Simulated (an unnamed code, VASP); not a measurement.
# Ba2Mg17 (R-3m): VASP beside the unnamed code, part 2 of 2

Wanted: the spread between two codes on one cell, functional and k mesh. The cell is taken from a series of runs on this material, whose earlier steps may have relaxed, scaled, displaced or heated it; both programs get it as it stands.

VASP 6.6.1 and the unnamed code.

So far: The starting structure; VASP: relaxation of cell and atoms, PBE.

## 3. The unnamed code: relaxation of cell and atoms, PBE

Level of this step: the unnamed code beside VASP: Kohn-Sham DFT, plane waves, PBE (unnamed code).

The unnamed code runs on its default PAW (the set named soft_2) files.

The same cell, functional, mesh and smearing now go to the unnamed code.

File input.yaml:

```yaml
crystal:
  lattice:
    - [5.3070147, 3.0640063, 5.1581116]
    - [-5.3070147, 3.0640063, 5.1581116]
    - [0.0, -6.1280127, 5.1581116]
  atoms:
    - { symbol: Ba, position: [0.6616862, 0.6616862, 0.6616862] }
    - { symbol: Ba, position: [0.3383138, 0.3383138, 0.3383138] }
    - { symbol: Mg, position: [0.34623512, 0.34623512, 0.84685022] }
    - { symbol: Mg, position: [0.34623512, 0.84685022, 0.34623512] }
    - { symbol: Mg, position: [0.09720674, 0.09720674, 0.09720674] }
    - { symbol: Mg, position: [0.90279326, 0.90279326, 0.90279326] }
    - { symbol: Mg, position: [1.0, 1.0, 0.5] }
    - { symbol: Mg, position: [0.5, 0.0, 0.0] }
    - { symbol: Mg, position: [0.0, 0.5, 0.0] }
    - { symbol: Mg, position: [0.29258472, 0.70741528, 0.0] }
    - { symbol: Mg, position: [1.0, 0.29258472, 0.70741528] }
    - { symbol: Mg, position: [0.70741528, 1.0, 0.29258472] }
    - { symbol: Mg, position: [0.70741528, 0.29258472, 0.0] }
    - { symbol: Mg, position: [1.0, 0.70741528, 0.29258472] }
    - { symbol: Mg, position: [0.29258472, 0.0, 0.70741528] }
    - { symbol: Mg, position: [0.65376488, 0.15314978, 0.65376488] }
    - { symbol: Mg, position: [0.65376488, 0.65376488, 0.15314978] }
    - { symbol: Mg, position: [0.15314978, 0.65376488, 0.65376488] }
    - { symbol: Mg, position: [0.84685022, 0.34623512, 0.34623512] }
basis:
  ecutwfc: 420
  xc_grid: 2
hamiltonian:
  xc: pbe
kpoints:
  mp_grid: { grid: [5, 5, 5] }
scf:
  occupations: { method: fermi_dirac, width: 0.05 }
  max_iter: 150
output:
  forces: true
  stress: true
relax:
  f_tol: 0.01
  max_steps: 60
  cell: {}
checkpoint:
  write: "../pbe.run"
  compress: false
  write_wavefunctions: false
  write_every: 100000
```

Started as:

```
> dft run input.yaml --threads 4 --pin off --max-ram 5652MiB --backend cpu --events-out ev --progress --plain --runs-dir out
```

Numbers of over 12 decimals in the logs are rounded to 6 here.

Output:

```text
Engine: dft, aarch64-unknown-linux-gnu
Pseudopotentials: kind: paw
Pseudopotential: Ba, paw, valence charge 10, recommended cutoff 420 eV (normal), Ba.paw
Pseudopotential: Mg, paw, valence charge 10, recommended cutoff 420 eV (normal), Mg.paw
Functional definition: PBE
  parameter kappa = 0.804
  parameter beta = 0.066725
  exchange = pbe_x(kappa = kappa, mu = beta*pi^2/3)
  correlation = pbe_c(beta = beta)
Crystal: 19 atoms, lattice volume = 503.248 Å³
Basis set: ecut = 420 eV, 9863 PW (Γ), exchange–correlation on 108×108×108 points (8 copies of the dense FFT grid, shifted against one another)
Bands: 114, of which v1, the nominal top of the filled ones, is band 95 counted from 1 (94 counted from 0)
Symmetry: 12 space group operations
Space group: R-3m (ITA 166), of the structure as read, at distance tolerance 8.0e-5 Å
k-points: 19 of 125
Non-local potential: Ba, projectors of the file, l = 0: 3, l = 1: 2, l = 2: 2, l = 3: 2
Non-local potential: Mg, projectors of the file, l = 0: 3, l = 1: 2, l = 2: 1
PAW form: soft (Blöchl's): semilocal exchange-correlation on the pseudo side does not see the compensation charge
PAW one-centre angular grid: Ba, 194 points (default); XC on 64 Gauss nodes
PAW one-centre angular grid: Mg, 110 points (default); XC on 64 Gauss nodes
Initial density: superposition of atomic densities (neutral atoms: chi_scale 0, normalization atom), corrected by the library's trained network
Initial wavefunctions: pseudopotential atomic-orbital guess
Functional: x = pbe(κ = 0.804, μ = 0.219515), c = pbe(β = 0.066725)
SCF iter   1: F=—  HF=-44605.027553 eV  |F-HF|=—  |Δ(HF+E_count)|=         —  Δρ=1.06e-3  dr2=3.90e-2  ethr=1.77e-3  ⟨swp⟩=8.6  Hψ=10253  notcnv=0  defer=41
preconditioner: auto → Kerker (q_TF=auto, 2.319 Å⁻¹)  [metal: Δε(μ)=0.005 eV  Ē_g=4.278 eV  σ=0.050 eV  W_gap=0.02  n_scr=92 (ndim 8)  ℏωp=10.2 eV  f_vac=0.000  D(μ)=12.74/eV (n_scr^D=86)]
SCF iter   2: F=—  HF=-44605.026139 eV  |F-HF|=—  |Δ(HF+E_count)|=   1.41e-3  Δρ=6.93e-4  dr2=1.52e-2  ethr=2.05e-5  ⟨swp⟩=1.6  Hψ=2592  notcnv=0  defer=77
SCF iter   3: F=—  HF=-44605.023848 eV  |F-HF|=—  |Δ(HF+E_count)|=   2.29e-3  Δρ=1.53e-4  dr2=5.71e-4  ethr=7.99e-6  ⟨swp⟩=2.0  Hψ=2343  notcnv=0  defer=77
SCF iter   4: F=—  HF=-44605.023745 eV  |F-HF|=—  |Δ(HF+E_count)|=   1.03e-4  Δρ=4.67e-5  dr2=1.89e-5  ethr=3.00e-7  ⟨swp⟩=2.0  Hψ=2475  notcnv=0  defer=77
SCF iter   5: F=—  HF=-44605.024224 eV  |F-HF|=—  |Δ(HF+E_count)|=   4.79e-4  Δρ=1.45e-5  dr2=1.71e-6  ethr=9.94e-9  ⟨swp⟩=2.0  Hψ=3887  notcnv=0  defer=77
SCF iter   6: F=—  HF=-44605.024223 eV  |F-HF|=—  |Δ(HF+E_count)|=   5.08e-7  Δρ=4.09e-6  dr2=1.99e-7  ethr=9.02e-10  ⟨swp⟩=2.0  Hψ=3861  notcnv=0  defer=77
SCF iter   7: F=-44605.024223 eV  HF=-44605.024223 eV  |F-HF|=5.51e-9  |Δ(HF+E_count)|=   1.88e-9  Δρ=1.21e-6  dr2=1.77e-8  ethr=5.26e-11  ⟨swp⟩=4.0  Hψ=6404  notcnv=0
SCF 1 converged in 7 iterations: F = -44605.024223 eV  dr2 = 1.77e-8
  greatest PAW one-centre occupation: 1.000 electrons in one spin orbital (limit 2), on the Mg atom at site 8 (counted from 0), in its partial waves of l = 0
relax step   1: F+E_penalty+E_count = -44605.02422322 eV  Δ(F+E_penalty+E_count) = +0.000e0 eV  max|allowed force component| = 4.125e-2 eV/Å  Δτ_max = 0.0000 Å  P = +0.348 GPa  Ω = 503.248 Å³  (7 SCF iters, dr2 threshold 1.00e-7 eV, accepted)
[...]
relax step   2: F+E_penalty+E_count = -44605.03292230 eV  Δ(F+E_penalty+E_count) = -8.699e-3 eV  max|allowed force component| = 7.453e-3 eV/Å  Δτ_max = 0.0081 Å  P = +0.053 GPa  Ω = 507.856 Å³  energy of the carried Pulay correction = -7.720e-5 eV  (5 SCF iters, dr2 threshold 8.60e-7 eV, accepted)
[...]
relax step   3: F+E_penalty+E_count = -44605.03321522 eV  Δ(F+E_penalty+E_count) = -2.929e-4 eV  max|allowed force component| = 2.189e-3 eV/Å  Δτ_max = 0.0030 Å  P = -0.001 GPa  Ω = 508.742 Å³  energy of the carried Pulay correction = -9.195e-5 eV  (5 SCF iters, dr2 threshold 1.99e-8 eV, accepted)
[...]
relax step   4: F+E_penalty+E_count = -44605.03330325 eV  Δ(F+E_penalty+E_count) = -8.802e-5 eV  max|allowed force component| = 2.190e-3 eV/Å  Δτ_max = 0.0000 Å  P = -0.002 GPa  Ω = 508.742 Å³  stress off target by 2.57e-3 GPa  SCF on the basis re-selected at this cell (its energy is not comparable with the rows above)  (5 SCF iters)
basis re-selected at this cell: Δ(F+E_penalty+E_count) = -8.802e-5 eV, ΔP = -0.000 GPa vs the last step (what re-selecting the basis moved, of the pressure what is left beyond the Pulay correction that the steps carried, after the strain that the cell walked since its last selection, with what the two solves' SCF thresholds leave and, on support functions, any second-order correction that the steps lacked; it is no m [...]
SCF converged after 5 iterations
Free energy (F): -44605.033303 eV
Harris-Foulkes:  -44605.033303 eV  (|F-HF|=8.00e-11)
Internal energy: -44604.931489 eV  (E = F + TS)
E sigma→0 (E₀):  -44604.982396 eV
Entropy (-TS):   -0.101814 eV (-5.359 meV/atom)
Fermi energy:    5.559376 eV
--- Per-component energies (eV) ---
  E_band       = -6226.770078
  E_kinetic    = 1605.365615
  E_local      = -29702.780608  (includes V_loc(G=0)·N_el)
  E_nonlocal   = 1741.186004
  E_hartree    = 10786.076425
  E_xc         = -816.472653
  E_vxc        = -890.862758  (∫ρ·V_xc dr)
  E_paw        = -15424.325696  (= ΣΔE_a)
  E_vpaw       = -551.830816  (= ΣTr[D̂ρ^β])
  E_aug_tail   = -0.000053  (compensation charges beyond the density's cutoff)
  E_ewald      = -12793.980524
  E_smearing   = -0.101814  (= −TS)
  E_closure    = -0.000000  (closes the sum)
  Σ components = -44605.033303   (vs F -44605.033303, Δ=0.00e0)
--- Forces (eV/Å), atoms counted from 1 ---
  atom   1  Ba    -0.00000000    -0.00000000     0.00078855
  atom   2  Ba     0.00000000     0.00000000    -0.00078855
  atom   3  Mg    -0.00000000    -0.00032957     0.00218990
  atom   4  Mg    -0.00028541     0.00016478     0.00218990
  atom   5  Mg    -0.00000000     0.00000000    -0.00002152
  atom   6  Mg     0.00000000    -0.00000000     0.00002152
  atom   7  Mg    -0.00000000    -0.00000000     0.00000000
  atom   8  Mg    -0.00000000     0.00000000    -0.00000000
  atom   9  Mg     0.00000000     0.00000000     0.00000000
  atom  10  Mg    -0.00086731    -0.00000000     0.00000000
  atom  11  Mg     0.00043365    -0.00075111    -0.00000000
  atom  12  Mg     0.00043365     0.00075111     0.00000000
  atom  13  Mg     0.00086731     0.00000000     0.00000000
  atom  14  Mg    -0.00043365     0.00075111     0.00000000
  atom  15  Mg    -0.00043365    -0.00075111    -0.00000000
  atom  16  Mg     0.00028541    -0.00016478    -0.00218990
  atom  17  Mg     0.00000000     0.00032957    -0.00218990
  atom  18  Mg    -0.00028541    -0.00016478    -0.00218990
  atom  19  Mg     0.00028541     0.00016478     0.00218990
  max |Σ_I F_I| component: 2.66e-18 eV/Å
--- Stress (GPa, compression-positive) ---
       -0.002566      -0.000000       0.000000
       -0.000000      -0.002566      -0.000000
        0.000000      -0.000000       0.000321
  P = ⅓ Tr σ = -0.0016 GPa (-0.016 kbar)
--- Relaxed structure (3 steps of the walk, 3 accepted, 1 SCFs on fresh bases) ---
  F+E_penalty+E_count = -44605.03330325 eV   max|allowed force component| = 2.190e-3 eV/Å   (the final SCF, on the basis selected at the relaxed cell)
  cell:  # Å, volume = 508.7416 Å³
    - [5.315282, 3.068780, 5.198211]
    - [-5.315282, 3.068780, 5.198211]
    - [0, -6.137559, 5.198211]
  atoms:
    - { symbol: Ba, position: [0.662400, 0.662400, 0.662400] }
    - { symbol: Ba, position: [0.337600, 0.337600, 0.337600] }
    - { symbol: Mg, position: [0.346592, 0.346592, 0.847458] }
    - { symbol: Mg, position: [0.346592, 0.847458, 0.346592] }
    - { symbol: Mg, position: [0.097552, 0.097552, 0.097552] }
    - { symbol: Mg, position: [0.902448, 0.902448, 0.902448] }
    - { symbol: Mg, position: [1.0, 1.0, 0.500000] }
    - { symbol: Mg, position: [0.500000, -5.551115123125783e-17, 2.7755575615628914e-17] }
    - { symbol: Mg, position: [-5.551115123125783e-17, 0.500000, 2.7755575615628914e-17] }
    - { symbol: Mg, position: [0.292351, 0.707649, 5.551115123125783e-17] }
    - { symbol: Mg, position: [1.000000, 0.292351, 0.707649] }
    - { symbol: Mg, position: [0.707649, 1.0, 0.292351] }
    - { symbol: Mg, position: [0.707649, 0.292351, 5.551115123125783e-17] }
    - { symbol: Mg, position: [1.0, 0.707649, 0.292351] }
    - { symbol: Mg, position: [0.292351, -5.551115123125783e-17, 0.707649] }
    - { symbol: Mg, position: [0.653408, 0.152542, 0.653408] }
    - { symbol: Mg, position: [0.653408, 0.653408, 0.152542] }
    - { symbol: Mg, position: [0.152542, 0.653408, 0.653408] }
    - { symbol: Mg, position: [0.847458, 0.346592, 0.346592] }
```

Wall time 56 s (4 threads of Arm Neoverse V2, shared host).

## 4. Side by side

Known differences besides the potentials themselves: the data sets hold 190 valence electrons in the unnamed code (on its default PAW (the set named soft_2) files) and 54 in VASP; the cutoff is 420 eV in the unnamed code and 600 eV in VASP; the unnamed code adds a Pulay correction to the stress that steers its cell, VASP none. Total energies have different zeros and are not compared.

Compared:

```csv
quantity,unnamed code,VASP,difference
volume (Å³),508.74,507.86,+0.17 %
"edge a after relaxation, in the typed setting (Å)",8.043,8.038,+0.06 %
```

## 5. Outcome

```json
{
 "difference in volume (relaxation of cell and atoms, PBE)": "0.17 %"
}
```

In words: The difference in volume is 0.17 % (relaxation of cell and atoms, PBE), within the 1.2 % picked in this series as the mark of a large difference, as far as the stopping tolerances let one tell. The data sets hold unlike numbers of valence electrons (190 in the unnamed code and 54 in VASP), so part of the differences may come from the potentials. Such differences can come from data sets, numerical settings and the points named under the comparisons, not from the functional's error against experiment.

[Lines on the potential files, build, host, timing and source positions are cut from VASP's logs without a mark.]

[Logs are printed without paths, hosts, clocks, repeated set-up lines and the standing remarks that a program may print on its own settings, such as how far it seeks lower states.]

[Hosts, paths, dates, database ids (printed as entryN), source tags and the programs' standing remarks are cut or masked in the printed files.]

[VASP runs that did not converge can be left out without a line of their own.]
